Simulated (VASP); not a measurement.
# P (P2/m) in VASP: further runs

Runs on P. Level: PBE. Tasks: single point.

Everything below comes from runs of VASP 6.6.1. Logs are shortened: lines on timing, memory, paths and dates and some standing lists are left out, and cuts for length are marked.

## Step 1: The structure

Symmetry: P2/m, No. 10, monoclinic system. The conventional cell has a = 2.425 Å, b = 2.439 Å, c = 4.852 Å, α = 90.00°, β = 90.24°, γ = 90.00°. P (site symmetry m) is surrounded by 6 P at 2.42 to 2.44 Å.

This isn't the form of P at room conditions, which is orthorhombic.

## Step 2: Single point, PBE

Contents of INCAR:

```
SYSTEM = P
ALGO     = Normal         ! electronic algorithm
EDIFF    = 1E-6           ! SCF threshold, eV
ENCUT    = 350            ! plane-wave cutoff, eV
GGA      = PE             ! functional
ISIF     = 2              ! what is computed and relaxed
ISMEAR   = 0              ! smearing method
LASPH    = .TRUE.         ! aspherical terms in the spheres
LCHARG   = .TRUE.         ! write CHGCAR
LELF     = .TRUE.         ! ELF
LREAL    = .FALSE.        ! projectors in reciprocal space
LVHAR    = .TRUE.       
LWAVE    = .FALSE.        ! write WAVECAR
NELM     = 100            ! most SCF steps
PREC     = Accurate       ! precision mode
SIGMA    = 0.02           ! smearing width, eV
```

Contents of KPOINTS:

```
k-points
0
G
  6 6 3
  0 0 0
```

Contents of POSCAR:

```
P
1.0
    2.4246941115      0.0000000000      0.0000000000
    0.0000000000      2.4385351442      0.0000000000
   -0.0203144631      0.0000000000      4.8524328982
P
2
Direct
    0.0000000300      0.0000000000      0.7494253600
    0.9999999700      0.0000000000      0.2505746400
```

Potentials or basis: VASP PAW PBE potentials, release 64 (P_GW).

Command:

```
$ cat potpaw_PBE.64/P_GW/POTCAR > POTCAR
$ mpirun -np 1 vasp_std > vasp.out
```

OUTCAR:

```text
SYSTEM = P
   EDIFF = 1E-6
   ENCUT = 350
   GGA = PE
   ISIF = 2
   ISMEAR = 0
   LASPH = .TRUE.
   LREAL = .FALSE.
   NELM = 100
   PREC = Accurate

 ion  position               nearest neighbor table
   1  0.000  0.000  0.749-
   2  1.000  0.000  0.251-

  LATTYP: Found a simple monoclinic cell.
 ALAT       =     2.4246941115
 B/A-ratio  =     1.0057083624
 C/A-ratio  =     2.0012732318
 COS(beta)  =    -0.0041864124

  Lattice vectors:

 A1 = (   2.4246941115,   0.0000000000,   0.0000000000)
 A2 = (   0.0000000000,   2.4385351442,   0.0000000000)
 A3 = (  -0.0203144631,   0.0000000000,   4.8524328982)

Analysis of symmetry for initial positions (statically):
=====================================================================
 Subroutine PRICEL returns:
 Original cell was already a primitive cell.

 Routine SETGRP: Setting up the symmetry group for a
 simple monoclinic supercell.

 Subroutine GETGRP returns: Found  4 space group operations
 (whereof  4 operations were pure point group operations)
 out of a pool of  4 trial point group operations.

The static configuration has the point symmetry C_2h.

Analysis of symmetry for dynamics (positions and initial velocities):
=====================================================================
 Subroutine PRICEL returns:
 Original cell was already a primitive cell.

 Routine SETGRP: Setting up the symmetry group for a
 simple monoclinic supercell.

 Subroutine GETGRP returns: Found  4 space group operations
 (whereof  4 operations were pure point group operations)
 out of a pool of  4 trial point group operations.

The dynamic configuration has the point symmetry C_2h.

 Subroutine INISYM returns: Found  4 space group operations
 (whereof  4 operations are pure point group operations),
 and found     1 'primitive' translations

----------------------------------------------------------------------------------------

                                     Primitive cell

  volume of cell :      28.6910

  direct lattice vectors                    reciprocal lattice vectors
     2.424694112  0.000000000  0.000000000     0.412423157  0.000000000  0.001726589
     0.000000000  2.438535144  0.000000000     0.000000000  0.410082259  0.000000000
    -0.020314463  0.000000000  4.852432898     0.000000000  0.000000000  0.206082190

  length of vectors
     2.424694112  2.438535144  4.852475421     0.412426771  0.410082259  0.206082190

  position of ions in fractional coordinates (direct lattice)
     0.000000030  0.000000000  0.749425360
     0.999999970  0.000000000  0.250574640

  ion indices of the primitive-cell ions
   primitive index   ion index
                 1           1
                 2           2

----------------------------------------------------------------------------------------

 KPOINTS: k-points

Automatic generation of k-mesh.
 Grid dimensions read from file:
 generate k-points for:    6    6    3

 Generating k-lattice:

  Cartesian coordinates                     Fractional coordinates (reciprocal lattice)
     0.068737193  0.000000000  0.000287765     0.166666667  0.000000000  0.000000000
     0.000000000  0.068347043  0.000000000     0.000000000  0.166666667  0.000000000
     0.000000000  0.000000000  0.068694063     0.000000000  0.000000000  0.333333333

  Length of vectors
     0.068737795  0.068347043  0.068694063

  Shift w.r.t. Gamma in fractional coordinates (k-lattice)
     0.000000000  0.000000000  0.000000000

 Subroutine IBZKPT returns following result:
 ===========================================

 Found     40 irreducible k-points:

 Following reciprocal coordinates:
            Coordinates               Weight
  0.000000  0.000000  0.000000      1.000000
  0.166667  0.000000 -0.000000      2.000000
  0.333333  0.000000 -0.000000      2.000000
  0.500000  0.000000 -0.000000      1.000000
  0.000000  0.166667  0.000000      2.000000
  0.166667  0.166667 -0.000000      4.000000
[... 16 lines left out ...]
  0.000000  0.166667  0.333333      4.000000
  0.166667  0.166667  0.333333      4.000000
 [... further k-points ...]
   k-points           NKPTS =     40   k-points in BZ     NKDIM =     40   number of bands    NBANDS=      9
   number of dos      NEDOS =    301   number of ions     NIONS =      2
   total plane-waves  NPLWV =   7680
   dimension x,y,z NGX =    16 NGY =   16 NGZ =   30
   dimension x,y,z NGXF=    32 NGYF=   32 NGZF=   60
   ions per type =               2
   NGX,Y,Z   is equivalent  to a cutoff of  10.97, 10.91, 10.28 a.u.
   NGXF,Y,Z  is equivalent  to a cutoff of  21.94, 21.82, 20.56 a.u.
 SYSTEM =  P
   PREC   = accura    normal or accurate (medium, high low for compatibility)
   ISTART =      0    job   : 0-new  1-cont  2-samecut
   ICHARG =      2    charge: 1-file 2-atom 10-const
   ISPIN  =      1    spin polarized calculation?
   LNONCOLLINEAR =      F non collinear calculations
   LSORBIT =      F    spin-orbit coupling
   LASPH  =      T    aspherical Exc in radial PAW
   ENCUT  =  350.0 eV  25.72 Ry    5.07 a.u.   3.70  3.72  7.40*2*pi/ulx,y,z
   NELM   =    100;   NELMIN=  2; NELMDL= -5     # of ELM steps
   EDIFF  = 0.1E-05   stopping-criterion for ELM
   LREAL  =      F    real-space projection
   EDIFFG = 0.1E-04   stopping-criterion for IOM
   NSW    =      0    number of steps for IOM
   IBRION =     -1    ionic relax: 0-MD 1-quasi-New 2-CG
   NFREE  =      0    steps in history (QN), initial steepest desc. (CG)
   ISIF   =      2    stress and relaxation
   ISYM   =      2    0-nonsym 1-usesym 2-fastsym
   POTIM  = 0.5000    time-step for ionic-motion
   TEBEG  =    0.0;   TEEND  =   0.0 temperature during run
   PSTRESS=    0.0 pullay stress
   NELECT =      10.0000    total number of electrons
   NUPDOWN=      -1.0000    fix difference up-down
   EMIN   =  10.00;   EMAX   =-10.00  energy-range for DOS
   EFERMI =   0.00;   METHOD = LEGACY
   ISMEAR =     0;   SIGMA  =   0.02  broadening in eV -4-tet -1-fermi 0-gaus
   EFERMI_NEDOS =   21; number of points for ismear=-14 and -15
   IALGO  =     38    algorithm
   IMIX   =      4    mixing-type and parameters
     AMIX     =   0.40;   BMIX     =  1.00
     AMIX_MAG =   1.60;   BMIX_MAG =  1.00
  volume/ion in A,a.u.               =      14.35        96.81
  Fermi-wavevector in a.u.,A,eV,Ry     =   1.152107  2.177167 18.059715  1.327352
  Thomas-Fermi vector in A             =   2.288761
   LORBIT       =      0    0 simple, 1 ext, 2 COOP (PROOUT), +10 PAW based schemes
   GGA     = PE    functional components
   LHFCALC =     F    Hartree Fock is set to
   AEXX    =    0.0000 exact exchange contribution
   IVDW    =     0    specifies the selected vdW correction
   LEPSILON=     F    determine dielectric tensor
   LRPA    =     F    only Hartree local field effects (RPA)
 non-spin polarized calculation
 Gauss-broadening in eV      SIGMA  =   0.02
  energy-cutoff  :      350.00
  volume of cell :       28.69
 maximum number of plane-waves:       444
   NGX =  7   NGY =  7   NGZ = 15

 number of electron      10.0000001 magnetization

 Free energy of the ion-electron system (eV)
  ---------------------------------------------------
  ext. energy  EPLUGINS =         0.00000000
  ---------------------------------------------------
  free energy    TOTEN  =       -10.56299966 eV

  energy without entropy =      -10.56238266  energy(sigma->0) =      -10.56269116

 E-fermi :   9.4833     XC(G=0): -11.4036

 val. band max:        9.4686416056   @ k =  -0.1667   0.1667   0.3333
 cond. band min:       9.4958238970   @ k =   0.1667   0.1667   0.3333
 fundamental gap:      0.0271822914
 Fermi energy:         9.4832832643

 k-point     1 :       0.0000    0.0000    0.0000
  band No.  band energies     occupation
      1      -7.3526      2.00000
      2      -2.9179      2.00000
      3       0.4990      2.00000
      4      14.2706      0.00000
      5      14.4693      0.00000
      6      14.5113      0.00000
      7      15.9896      0.00000
      8      16.0360      0.00000
      9      17.2820      0.00000

 k-point     2 :       0.1667    0.0000   -0.0000
  band No.  band energies     occupation
      1      -6.7103      2.00000
      2      -2.2716      2.00000
      3       1.0775      2.00000
      4       9.0520      2.00000
      5      12.5042      0.00000
      6      14.7723      0.00000
      7      14.9776      0.00000
      8      16.4946      0.00000
      9      17.6607      0.00000

 k-point     3 :       0.3333    0.0000   -0.0000
  band No.  band energies     occupation
      1      -4.8602      2.00000
      2      -0.3793      2.00000
      3       2.6579      2.00000
      4       3.6600      2.00000
      5       7.3864      2.00000
      6      12.8218      0.00000
      7      16.1183      0.00000
      8      16.3198      0.00000
      9      17.7323      0.00000

 k-point     4 :       0.5000    0.0000   -0.0000
  band No.  band energies     occupation
      1      -2.9041      2.00000
      2       0.4954      2.00000
      3       1.9252      2.00000
      4       3.9361      2.00000
      5       4.0140      2.00000
      6      10.1953      0.00000
      7      17.1891      0.00000
      8      17.3883      0.00000
      9      18.5687      0.00000

 k-point     5 :       0.0000    0.1667    0.0000
  band No.  band energies     occupation
      1      -6.7209      2.00000
      2      -2.2816      2.00000
      3       1.0668      2.00000
      4       8.9265      2.00000
      5      12.3806      0.00000
      6      14.9594      0.00000
      7      15.0014      0.00000
      8      16.5177      0.00000
      9      17.9187      0.00000

 k-point     6 :       0.1667    0.1667   -0.0000
  band No.  band energies     occupation
      1      -6.0796      2.00000
      2      -1.6378      2.00000
      3       1.6421      2.00000
      4       8.9507      2.00000
      5      10.2715      0.00000
      6      11.9434      0.00000
      7      14.6723      0.00000
      8      15.4638      0.00000
      9      18.3860      0.00000
[... 169 lines left out ...]
 k-point    21 :      -0.3333    0.0000    0.3333
  band No.  band energies     occupation
      1      -4.2314      2.00000
      2      -2.3608      2.00000
      3       4.2365      2.00000
      4       5.2029      2.00000
      5       6.5692      2.00000
      6      11.3097      0.00000
      7      15.4580      0.00000
      8      16.5955      0.00000
      9      17.8970      0.00000

 k-point    22 :      -0.1667    0.0000    0.3333
  band No.  band energies     occupation
      1      -6.0753      2.00000
      2      -4.2166      2.00000
      3       4.1958      2.00000
      4       9.0123      2.00000
      5      10.3832      0.00000
      6      11.2454      0.00000
      7      15.2652      0.00000
      8      16.6026      0.00000
      9      18.9419      0.00000

 k-point    23 :       0.0000    0.1667    0.3333
  band No.  band energies     occupation
      1      -6.0810      2.00000
      2      -4.2362      2.00000
      3       4.2041      2.00000
      4       8.9457      2.00000
      5      10.2602      0.00000
      6      11.1502      0.00000
      7      15.4880      0.00000
      8      16.8129      0.00000
      9      19.0532      0.00000

 k-point    24 :       0.1667    0.1667    0.3333
  band No.  band energies     occupation
      1      -5.4358      2.00000
      2      -3.6076      2.00000
      3       4.7762      2.00000
      4       9.4582      1.92344
      5       9.4958      0.37521
      6      10.8818      0.00000
      7      11.9752      0.00000
      8      13.0922      0.00000
      9      21.0279      0.00000

 [... further k-points ...]

------------------------ aborting loop because EDIFF is reached ----------------------------------------

  FORCE on cell =-STRESS in cart. coord.  units (eV):
  Direction    XX          YY          ZZ          XY          YZ          ZX
  --------------------------------------------------------------------------------------
  -------------------------------------------------------------------------------------
  Total        0.1530671      0.9268953      0.2139929      0.0000000      0.0000000      0.0106677
  in kB        8.5476555     51.7601752     11.9499066      0.0000000      0.0000000      0.5957130
  external PRESSURE =      24.0859124 kB  Pullay stress =       0.0000000 kB

 VOLUME and BASIS-vectors are now :
 -----------------------------------------------------------------------------
  energy-cutoff  :      350.00
  volume of cell :       28.69
      direct lattice vectors                 reciprocal lattice vectors
     2.424694112  0.000000000  0.000000000     0.412423157  0.000000000  0.001726589
     0.000000000  2.438535144  0.000000000     0.000000000  0.410082259  0.000000000
    -0.020314463  0.000000000  4.852432898     0.000000000  0.000000000  0.206082190

 POSITION                                       TOTAL-FORCE (eV/Angst)
 -----------------------------------------------------------------------------------
     -0.01522      0.00000      3.63654         0.000201      0.000000      0.021522
      2.41960      0.00000      1.21590        -0.000201      0.000000     -0.021522
 -----------------------------------------------------------------------------------
    total drift:                                0.000000      0.000000     -0.000000

  FREE ENERGIE OF THE ION-ELECTRON SYSTEM (eV)
  ---------------------------------------------------
  free  energy   TOTEN  =       -10.5629996580 eV

  energy  without entropy=      -10.5623826578  energy(sigma->0) =      -10.56269116
```

It took 4.7 s on 1 thread of Intel Xeon Platinum 8375C at 2.90GHz (Ice Lake), shared host; peak memory 0.12 GiB.

Results:

```
Free energy            : -10.5630 eV
Pressure               : 2.4 GPa
Largest force          : 0.022 eV/Å
Band gap on the k mesh : none (metal or under the smearing width)
```

Forces in eV/Å, atoms in the order of the input:
```
P    0.000  0.000  0.022
P    0.000  0.000 -0.022
```

Stress tensor (GPa, compression positive):
```
0.85 0.00 0.06
0.00 5.18 0.00
0.06 0.00 1.19
```

Levels at points of the mesh, in eV from the Fermi level:
```tsv
k point	band 1	band 2	band 3	band 4	band 5	band 6	band 7	band 8	band 9
(0.00, 0.00, 0.00)	-16.84	-12.40	-8.98	4.79	4.99	5.03	6.51	6.55	7.80
(0.50, 0.00, 0.00)	-12.39	-8.99	-7.56	-5.55	-5.47	0.71	7.71	7.91	9.09
(0.00, 0.50, 0.00)	-12.51	-8.95	-7.71	-5.59	-5.47	0.72	7.81	7.85	9.03
(0.50, 0.50, 0.00)	-7.69	-5.60	-5.46	-2.46	-2.38	-2.28	-1.67	0.72	4.36
```

Caveat: the k mesh is coarse (spacing up to 0.43 Å⁻¹), so the values aren't converged.

[end of part 1 of 2]
